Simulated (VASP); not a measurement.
# LaBi3 (Pm-3m) in VASP: further runs

Runs on LaBi3. Level: PBEsol. Tasks: single point.

Everything below comes from runs of VASP 6.6.1. Logs are shortened: lines on timing, memory, paths and dates and some standing lists are left out, and cuts for length are marked.

### Step 1. The cell of the first run

Symmetry: Pm-3m, No. 221, cubic system. The conventional cell has a = 4.839 Å, b = 4.839 Å, c = 4.839 Å, α = 90.00°, β = 90.00°, γ = 90.00°. La (site symmetry m-3m) has 12 Bi at 3.42 Å within 4.5 Å. Within 4.5 Å of Bi (site symmetry 4/mmm) lie 4 La at 3.42 Å and 8 Bi at 3.42 Å.

### Step 2. Single point, PBEsol

INCAR

```
SYSTEM = LaBi3
  ALGO = Normal
  EDIFF = 1E-6
  ENCUT = 520
  GGA = PS
  ISIF = 2
  ISMEAR = -1
  LASPH = .True.
  LCHARG = .True.
  LELF = .True.
  LREAL = .False.
  LVHAR = .True.
  LWAVE = .False.
  NBANDS = 36
  NELM = 100
  PREC = Accurate
  SIGMA = 0.15
```

KPOINTS

```
k-points
0
Gamma
  5 5 5
  0 0 0
```

POSCAR

```
LaBi3
1.0
    4.8387981817      0.0000000000      0.0000000000
    0.0000000000      4.8387981817      0.0000000000
    0.0000000000      0.0000000000      4.8387981817
La Bi
1 3
Direct
    0.0000000000      0.0000000000      0.0000000000
    0.5000000000      0.0000000000      0.5000000000
    0.0000000000      0.5000000000      0.5000000000
    0.5000000000      0.5000000000      0.0000000000
```

Potentials or basis: VASP PAW PBE potentials, release 64 (La, Bi_d).

Command:

```console
> cat potpaw_PBE.64/La/POTCAR potpaw_PBE.64/Bi_d/POTCAR > POTCAR
> mpirun -np 1 vasp_std > vasp.out
```

OUTCAR:

```text
SYSTEM = LaBi3
   EDIFF = 1E-6
   ENCUT = 520
   GGA = PS
   ISIF = 2
   ISMEAR = -1
   LASPH = .True.
   LREAL = .False.
   NELM = 100
   PREC = Accurate

 ion  position               nearest neighbor table
   1  0.000  0.000  0.000-   2 3.42   3 3.42   4 3.42   2 3.42   3 3.42   3 3.42   4 3.42   3 3.42
                             2 3.42   4 3.42   2 3.42   4 3.42
   2  0.500  0.000  0.500-   1 3.42   3 3.42   4 3.42   1 3.42   4 3.42   3 3.42   4 3.42   4 3.42
                             1 3.42   3 3.42   1 3.42   3 3.42
   3  0.000  0.500  0.500-   1 3.42   2 3.42   4 3.42   1 3.42   4 3.42   1 3.42   2 3.42   1 3.42
                             2 3.42   4 3.42   4 3.42   2 3.42
   4  0.500  0.500  0.000-   1 3.42   2 3.42   3 3.42   2 3.42   3 3.42   1 3.42   2 3.42   2 3.42
                             1 3.42   3 3.42   3 3.42   1 3.42

  LATTYP: Found a simple cubic cell.
 ALAT       =     4.8387981817

  Lattice vectors:

 A1 = (   4.8387981817,   0.0000000000,   0.0000000000)
 A2 = (   0.0000000000,   4.8387981817,   0.0000000000)
 A3 = (   0.0000000000,   0.0000000000,   4.8387981817)

Analysis of symmetry for initial positions (statically):
=====================================================================
 Subroutine PRICEL returns:
 Original cell was already a primitive cell.

 Routine SETGRP: Setting up the symmetry group for a
 simple cubic supercell.

 Subroutine GETGRP returns: Found 48 space group operations
 (whereof 48 operations were pure point group operations)
 out of a pool of 48 trial point group operations.

The static configuration has the point symmetry O_h .

Analysis of symmetry for dynamics (positions and initial velocities):
=====================================================================
 Subroutine PRICEL returns:
 Original cell was already a primitive cell.

 Routine SETGRP: Setting up the symmetry group for a
 simple cubic supercell.

 Subroutine GETGRP returns: Found 48 space group operations
 (whereof 48 operations were pure point group operations)
 out of a pool of 48 trial point group operations.

The dynamic configuration has the point symmetry O_h .

 Subroutine INISYM returns: Found 48 space group operations
 (whereof 48 operations are pure point group operations),
 and found     1 'primitive' translations

----------------------------------------------------------------------------------------

                                     Primitive cell

  volume of cell :     113.2955

  direct lattice vectors                    reciprocal lattice vectors
     4.838798182  0.000000000  0.000000000     0.206662887  0.000000000  0.000000000
     0.000000000  4.838798182  0.000000000     0.000000000  0.206662887  0.000000000
     0.000000000  0.000000000  4.838798182     0.000000000  0.000000000  0.206662887

  length of vectors
     4.838798182  4.838798182  4.838798182     0.206662887  0.206662887  0.206662887

  position of ions in fractional coordinates (direct lattice)
     0.000000000  0.000000000  0.000000000
     0.500000000  0.000000000  0.500000000
     0.000000000  0.500000000  0.500000000
     0.500000000  0.500000000  0.000000000

  ion indices of the primitive-cell ions
   primitive index   ion index
                 1           1
                 2           2
                 3           3
                 4           4

----------------------------------------------------------------------------------------

 KPOINTS: k-points

Automatic generation of k-mesh.
 Grid dimensions read from file:
 generate k-points for:    5    5    5

 Generating k-lattice:

  Cartesian coordinates                     Fractional coordinates (reciprocal lattice)
     0.041332577  0.000000000  0.000000000     0.200000000  0.000000000  0.000000000
     0.000000000  0.041332577  0.000000000     0.000000000  0.200000000  0.000000000
     0.000000000  0.000000000  0.041332577     0.000000000  0.000000000  0.200000000

  Length of vectors
     0.041332577  0.041332577  0.041332577

  Shift w.r.t. Gamma in fractional coordinates (k-lattice)
     0.000000000  0.000000000  0.000000000

 Subroutine IBZKPT returns following result:
 ===========================================

 Found     10 irreducible k-points:

 Following reciprocal coordinates:
            Coordinates               Weight
  0.000000  0.000000  0.000000      1.000000
  0.200000  0.000000  0.000000      6.000000
  0.400000  0.000000  0.000000      6.000000
  0.200000  0.200000  0.000000     12.000000
  0.400000  0.200000  0.000000     24.000000
  0.400000  0.400000  0.000000     12.000000
  0.200000  0.200000  0.200000      8.000000
  0.400000  0.200000  0.200000     24.000000
  0.400000  0.400000  0.200000     24.000000
  0.400000  0.400000  0.400000      8.000000
   k-points           NKPTS =     10   k-points in BZ     NKDIM =     10   number of bands    NBANDS=     36
   number of dos      NEDOS =    301   number of ions     NIONS =      4
   total plane-waves  NPLWV =  46656
   dimension x,y,z NGX =    36 NGY =   36 NGZ =   36
   dimension x,y,z NGXF=    72 NGYF=   72 NGZF=   72
   ions per type =               1   3
   NGX,Y,Z   is equivalent  to a cutoff of  12.37, 12.37, 12.37 a.u.
   NGXF,Y,Z  is equivalent  to a cutoff of  24.74, 24.74, 24.74 a.u.
 SYSTEM =  LaBi3
   PREC   = accura    normal or accurate (medium, high low for compatibility)
   ISTART =      0    job   : 0-new  1-cont  2-samecut
   ICHARG =      2    charge: 1-file 2-atom 10-const
   ISPIN  =      1    spin polarized calculation?
   LNONCOLLINEAR =      F non collinear calculations
   LSORBIT =      F    spin-orbit coupling
   LASPH  =      T    aspherical Exc in radial PAW
   ENCUT  =  520.0 eV  38.22 Ry    6.18 a.u.   9.00  9.00  9.00*2*pi/ulx,y,z
   NELM   =    100;   NELMIN=  2; NELMDL= -5     # of ELM steps
   EDIFF  = 0.1E-05   stopping-criterion for ELM
   LREAL  =      F    real-space projection
   EDIFFG = 0.1E-04   stopping-criterion for IOM
   NSW    =      0    number of steps for IOM
   IBRION =     -1    ionic relax: 0-MD 1-quasi-New 2-CG
   NFREE  =      0    steps in history (QN), initial steepest desc. (CG)
   ISIF   =      2    stress and relaxation
   ISYM   =      2    0-nonsym 1-usesym 2-fastsym
   POTIM  = 0.5000    time-step for ionic-motion
   TEBEG  =    0.0;   TEEND  =   0.0 temperature during run
   PSTRESS=    0.0 pullay stress
   NELECT =      56.0000    total number of electrons
   NUPDOWN=      -1.0000    fix difference up-down
   EMIN   =  10.00;   EMAX   =-10.00  energy-range for DOS
   EFERMI =   0.00;   METHOD = LEGACY
   ISMEAR =    -1;   SIGMA  =   0.15  broadening in eV -4-tet -1-fermi 0-gaus
   EFERMI_NEDOS =   21; number of points for ismear=-14 and -15
   IALGO  =     38    algorithm
   IMIX   =      4    mixing-type and parameters
     AMIX     =   0.40;   BMIX     =  1.00
     AMIX_MAG =   1.60;   BMIX_MAG =  1.00
  volume/ion in A,a.u.               =      28.32       191.14
  Fermi-wavevector in a.u.,A,eV,Ry     =   1.294395  2.446051 22.795979  1.675457
  Thomas-Fermi vector in A             =   2.425980
   LORBIT       =      0    0 simple, 1 ext, 2 COOP (PROOUT), +10 PAW based schemes
   GGA     = PS    functional components
   LHFCALC =     F    Hartree Fock is set to
   AEXX    =    0.0000 exact exchange contribution
   IVDW    =     0    specifies the selected vdW correction
   LEPSILON=     F    determine dielectric tensor
   LRPA    =     F    only Hartree local field effects (RPA)
 non-spin polarized calculation
  energy-cutoff  :      520.00
  volume of cell :      113.30
 maximum number of plane-waves:      3064
 NGX is ok and might be reduce to    36
   NGX = 17   NGY = 17   NGZ = 17

 number of electron      56.0000021 magnetization

 Free energy of the ion-electron system (eV)
  ---------------------------------------------------
  ext. energy  EPLUGINS =         0.00000000
  ---------------------------------------------------
  free energy    TOTEN  =       -20.69780992 eV

  energy without entropy =      -20.54369380  energy(sigma->0) =      -20.62075186

 E-fermi :   9.5348     XC(G=0): -10.8694

 val. band max:        9.3686348515   @ k =   0.4000   0.0000   0.0000
 cond. band min:       9.5360740187   @ k =   0.4000   0.2000   0.0000
 fundamental gap:      0.1674391672
 Fermi energy:         9.5347637858

 k-point     1 :       0.0000    0.0000    0.0000
  band No.  band energies     occupation
      1     -23.3668      2.00000
      2     -13.3522      2.00000
      3     -13.3522      2.00000
      4     -13.3522      2.00000
      5     -13.3459      2.00000
      6     -13.2000      2.00000
[... 28 lines left out ...]
     35      11.4974      0.00000
     36      11.6801      0.00000

 k-point     2 :       0.2000    0.0000    0.0000
  band No.  band energies     occupation
      1     -23.3651      2.00000
      2     -13.3492      2.00000
      3     -13.3330      2.00000
      4     -13.3266      2.00000
      5     -13.3266      2.00000
      6     -13.2013      2.00000
[... 28 lines left out ...]
     35      11.6026      0.00000
     36      11.6704      0.00000

 k-point     3 :       0.4000    0.0000    0.0000
  band No.  band energies     occupation
      1     -23.3623      2.00000
      2     -13.3441      2.00000
      3     -13.3046      2.00000
      4     -13.2589      2.00000
      5     -13.2589      2.00000
      6     -13.2200      2.00000
[... 28 lines left out ...]
     35      11.5597      0.00000
     36      11.6366      0.00000

 k-point     4 :       0.2000    0.2000    0.0000
  band No.  band energies     occupation
      1     -23.3636      2.00000
      2     -13.3302      2.00000
      3     -13.3254      2.00000
      4     -13.3172      2.00000
      5     -13.3047      2.00000
      6     -13.2026      2.00000
[... 28 lines left out ...]
     35      11.5545      0.00000
     36      11.7121      0.00000

 k-point     5 :       0.4000    0.2000    0.0000
  band No.  band energies     occupation
      1     -23.3611      2.00000
      2     -13.3204      2.00000
      3     -13.2973      2.00000
      4     -13.2591      2.00000
      5     -13.2551      2.00000
      6     -13.2286      2.00000
[... 28 lines left out ...]
     35      11.6476      0.00000
     36      11.6847      0.00000

 k-point     6 :       0.4000    0.4000    0.0000
  band No.  band energies     occupation
      1     -23.3592      2.00000
      2     -13.2834      2.00000
      3     -13.2687      2.00000
      4     -13.2594      2.00000
      5     -13.2414      2.00000
      6     -13.2360      2.00000
[... 28 lines left out ...]
     35      11.6358      0.00000
     36      11.7302      0.00000

 k-point     7 :       0.2000    0.2000    0.2000
  band No.  band energies     occupation
      1     -23.3622      2.00000
      2     -13.3289      2.00000
      3     -13.3028      2.00000
      4     -13.3028      2.00000
      5     -13.2964      2.00000
      6     -13.1999      2.00000
[... 28 lines left out ...]
     35      11.6001      0.00000
     36      11.7540      0.00000

 k-point     8 :       0.4000    0.2000    0.2000
  band No.  band energies     occupation
      1     -23.3601      2.00000
      2     -13.3136      2.00000
      3     -13.2842      2.00000
      4     -13.2606      2.00000
      5     -13.2554      2.00000
      6     -13.2310      2.00000
[... 28 lines left out ...]
     35      11.5839      0.00000
     36      11.7762      0.00000

 k-point     9 :       0.4000    0.4000    0.2000
  band No.  band energies     occupation
      1     -23.3585      2.00000
      2     -13.2940      2.00000
      3     -13.2675      2.00000
      4     -13.2669      2.00000
      5     -13.2455      2.00000
      6     -13.2318      2.00000
[... 28 lines left out ...]
     35      11.6721      0.00000
     36      11.7641      0.00000

 k-point    10 :       0.4000    0.4000    0.4000
  band No.  band energies     occupation
      1     -23.3575      2.00000
      2     -13.2967      2.00000
      3     -13.2794      2.00000
      4     -13.2794      2.00000
      5     -13.2461      2.00000
      6     -13.2461      2.00000
[... 28 lines left out ...]
     35      11.8212      0.00000
     36      11.9837      0.00000

------------------------ aborting loop because EDIFF is reached ----------------------------------------

  FORCE on cell =-STRESS in cart. coord.  units (eV):
  Direction    XX          YY          ZZ          XY          YZ          ZX
  --------------------------------------------------------------------------------------
  -------------------------------------------------------------------------------------
  Total        2.8995077      2.8995077      2.8995077     -0.0000000     -0.0000000      0.0000000
  in kB       41.0036320     41.0036320     41.0036320     -0.0000000     -0.0000000      0.0000000
  external PRESSURE =      41.0036320 kB  Pullay stress =       0.0000000 kB

 VOLUME and BASIS-vectors are now :
 -----------------------------------------------------------------------------
  energy-cutoff  :      520.00
  volume of cell :      113.30
      direct lattice vectors                 reciprocal lattice vectors
     4.838798182  0.000000000  0.000000000     0.206662887  0.000000000  0.000000000
     0.000000000  4.838798182  0.000000000     0.000000000  0.206662887  0.000000000
     0.000000000  0.000000000  4.838798182     0.000000000  0.000000000  0.206662887

 POSITION                                       TOTAL-FORCE (eV/Angst)
 -----------------------------------------------------------------------------------
      0.00000      0.00000      0.00000         0.000000      0.000000      0.000000
      2.41940      0.00000      2.41940         0.000000      0.000000      0.000000
      0.00000      2.41940      2.41940         0.000000      0.000000      0.000000
      2.41940      2.41940      0.00000         0.000000      0.000000      0.000000
 -----------------------------------------------------------------------------------
    total drift:                                0.000000      0.000000      0.000000

  FREE ENERGIE OF THE ION-ELECTRON SYSTEM (eV)
  ---------------------------------------------------
  free  energy   TOTEN  =       -20.6978099213 eV

  energy  without entropy=      -20.5436938034  energy(sigma->0) =      -20.62075186
```

Run time: 47 s. Hardware: 1 thread of Intel Xeon Platinum 8275CL at 3.00GHz (Skylake/Cascade Lake), shared host; peak memory 0.22 GiB.

What came out:

```
Free energy            : -20.6978 eV
Pressure               : 4.1 GPa
Band gap on the k mesh : zero (bands 28 and 29 overlap by 1.80 eV)
```

Levels at points of the mesh, in eV from the Fermi level:
| k point | band 24 | band 25 | band 26 | band 27 | band 28 | band 29 | band 30 | band 31 | band 32 | band 33 |
| --- | --- | --- | --- | --- | --- | --- | --- | --- | --- | --- |
| (0.00, 0.00, 0.00) | -3.80 | -3.80 | -0.21 | -0.21 | -0.21 | 0.82 | 0.82 | 1.25 | 1.25 | 1.25 |

Caveat: the cell stands under pressure; the PAW data sets were made with another functional, which shifts forces and pressure a little; spin-orbit coupling is left out, which moves the levels of the heavy elements.

### Step 3. Single point, PBEsol

This run uses another cell than the first one, of 29.11 Å³/atom.

INCAR

```
SYSTEM = LaBi3
PREC     = Accurate       ! precision mode
ENCUT    = 520            ! plane-wave cutoff, eV
EDIFF    = 1E-6           ! SCF threshold, eV
ISMEAR   = -1             ! smearing method
SIGMA    = 0.15           ! smearing width, eV
LREAL    = .False.        ! projectors in reciprocal space
LASPH    = .True.         ! aspherical terms in the spheres
NELM     = 80             ! most SCF steps
ALGO     = Normal         ! electronic algorithm
ISIF     = 2              ! what is computed and relaxed
LWAVE    = .False.        ! write WAVECAR
LCHARG   = .True.         ! write CHGCAR
GGA      = PS             ! functional
LELF     = .True.         ! ELF
LVHAR    = .True.       
NBANDS   = 36             ! bands
```

KPOINTS

```
regular mesh
0
Gamma
  5 5 5
  0 0 0
```

POSCAR

```
LaBi3
1.0
    4.8831933054      0.0000000000      0.0000000000
    0.0000000000      4.8831933054      0.0000000000
    0.0000000000      0.0000000000      4.8831933054
La Bi
1 3
Direct
    0.0000000000      0.0000000000      0.0000000000
    0.5000000000      0.0000000000      0.5000000000
    0.0000000000      0.5000000000      0.5000000000
    0.5000000000      0.5000000000      0.0000000000
```

Potentials or basis: VASP PAW PBE potentials, release 64 (La, Bi_d).

Command:

```console
> cat potpaw_PBE.64/La/POTCAR potpaw_PBE.64/Bi_d/POTCAR > POTCAR
> mpirun -np 1 vasp_std > vasp.out
```

Run time: 47 s. Hardware: 1 thread of Intel Xeon Platinum 8275CL at 3.00GHz (Skylake/Cascade Lake), shared host; peak memory 0.23 GiB.

Results (log left out):

- Free energy: -20.7598 eV
- Pressure: 2.1 GPa
- Band gap on the k mesh: zero (bands 28 and 29 overlap by 1.72 eV)

Levels at points of the mesh, in eV from the Fermi level:
```tsv
k point	band 24	band 25	band 26	band 27	band 28	band 29	band 30	band 31	band 32	band 33
(0.00, 0.00, 0.00)	-3.70	-3.70	-0.19	-0.19	-0.19	0.82	0.82	1.26	1.26	1.26
```

Caveat: the PAW data sets were made with another functional, which shifts forces and pressure a little; spin-orbit coupling is left out, which moves the levels of the heavy elements.

(Part 1 of 3 ends here.)

The gap in the log of VASP goes by the Fermi energy; the results here count the filled bands.